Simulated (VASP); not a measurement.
# TaVN₂: DFT+U ground state, by Hubbard U and LDAUTYPE

TaVN₂, P4/mmm (no. 123), 8 atoms in the cell.

| Hubbard U (eV) | LDAUTYPE | Hund's J (eV) | Form of DFT+U | Gap (eV) | Largest site moment (muB) | Time (s) |
|---|---|---|---|---|---|---|
| V shell d, U 5.5 | 1 | 0.5 | Liechtenstein, U + J and J | 0.00 | 2.35 | 102 |
| V shell d, U 5 | 1 | – | Liechtenstein, J = 0 | 0.00 | 2.34 | 100 |
| V shell d, U 5.5 | 2 | 0.5 | Dudarev, U + J and J | 0.00 | 2.34 | 104 |
| V shell d, U 5 | 2 | – | Dudarev, U alone | 0.00 | 2.34 | 79 |
| V shell d, U 5, N shell p, U 2 | 2 | – | Dudarev, U on the anion p shell too | 0.00 | 2.34 | 60 |
| V shell d, U 5 | 2 | – | Dudarev, U alone, symmetry off and atoms nudged | 0.00 | 2.35 | 163 |
| V shell d, U 5.5 | 4 | 0.5 | type 4, U + J and J | 0.00 | 2.04 | 68 |
| – | – | – | none | 0.00 | 0.89 | 68 |

Limits: The cell is the same for all forms and was relaxed for none; total energies under different U or different forms can't be compared; one set of starting moments was run, so another spin state or magnetic order may lie lower.

## Input of the first row

INCAR:
```
ALGO = Normal
AMIX = 0.2
AMIX_MAG = 0.8
BMIX = 1E-4
BMIX_MAG = 1E-4
EDIFF = 1E-6
ENCUT = 520
GGA = PE
ISIF = 2
ISMEAR = 0
ISPIN = 2
LASPH = T
LCHARG = F
LDAU = T
LDAUJ = 0 0.5 0
LDAUL = -1 2 -1
LDAUPRINT = 1
LDAUTYPE = 1
LDAUU = 0 5.5 0
LMAXMIX = 4
LORBIT = 11
LREAL = F
LWAVE = F
MAGMOM = 0 0 3 -3 0 0 0 0
NELM = 200
PREC = Accurate
SIGMA = 0.05
```

KPOINTS:
```
k-points
0
Gamma
  7 5 5
```

POSCAR:
```
TaVN2
1.0
   -3.0498670000      0.0000000000      0.0000000000
    0.0000000000     -3.0498670000     -4.2960620000
    0.0000000000     -3.0498670000      4.2960620000
Ta V N
2 2 4
Direct
    0.0000000000      0.5000000000      0.5000000000
    0.0000000000      0.0000000000      0.0000000000
    0.5000000000      0.0000000000      0.5000000000
    0.5000000000      0.5000000000      0.0000000000
    0.5000000000      0.2500000000      0.2500000000
    0.5000000000      0.7500000000      0.7500000000
    0.0000000000      0.2500000000      0.7500000000
    0.0000000000      0.7500000000      0.2500000000
```

Commands:
```
cat potpaw_PBE.64/Ta_pv/POTCAR potpaw_PBE.64/V_sv/POTCAR potpaw_PBE.64/N/POTCAR > POTCAR
mpirun -np 4 vasp_std > vasp.out
```

VASP 6.6.1 took 102 s on 4 cores (Intel Xeon Platinum 8488C (Sapphire Rapids)), a shared host.
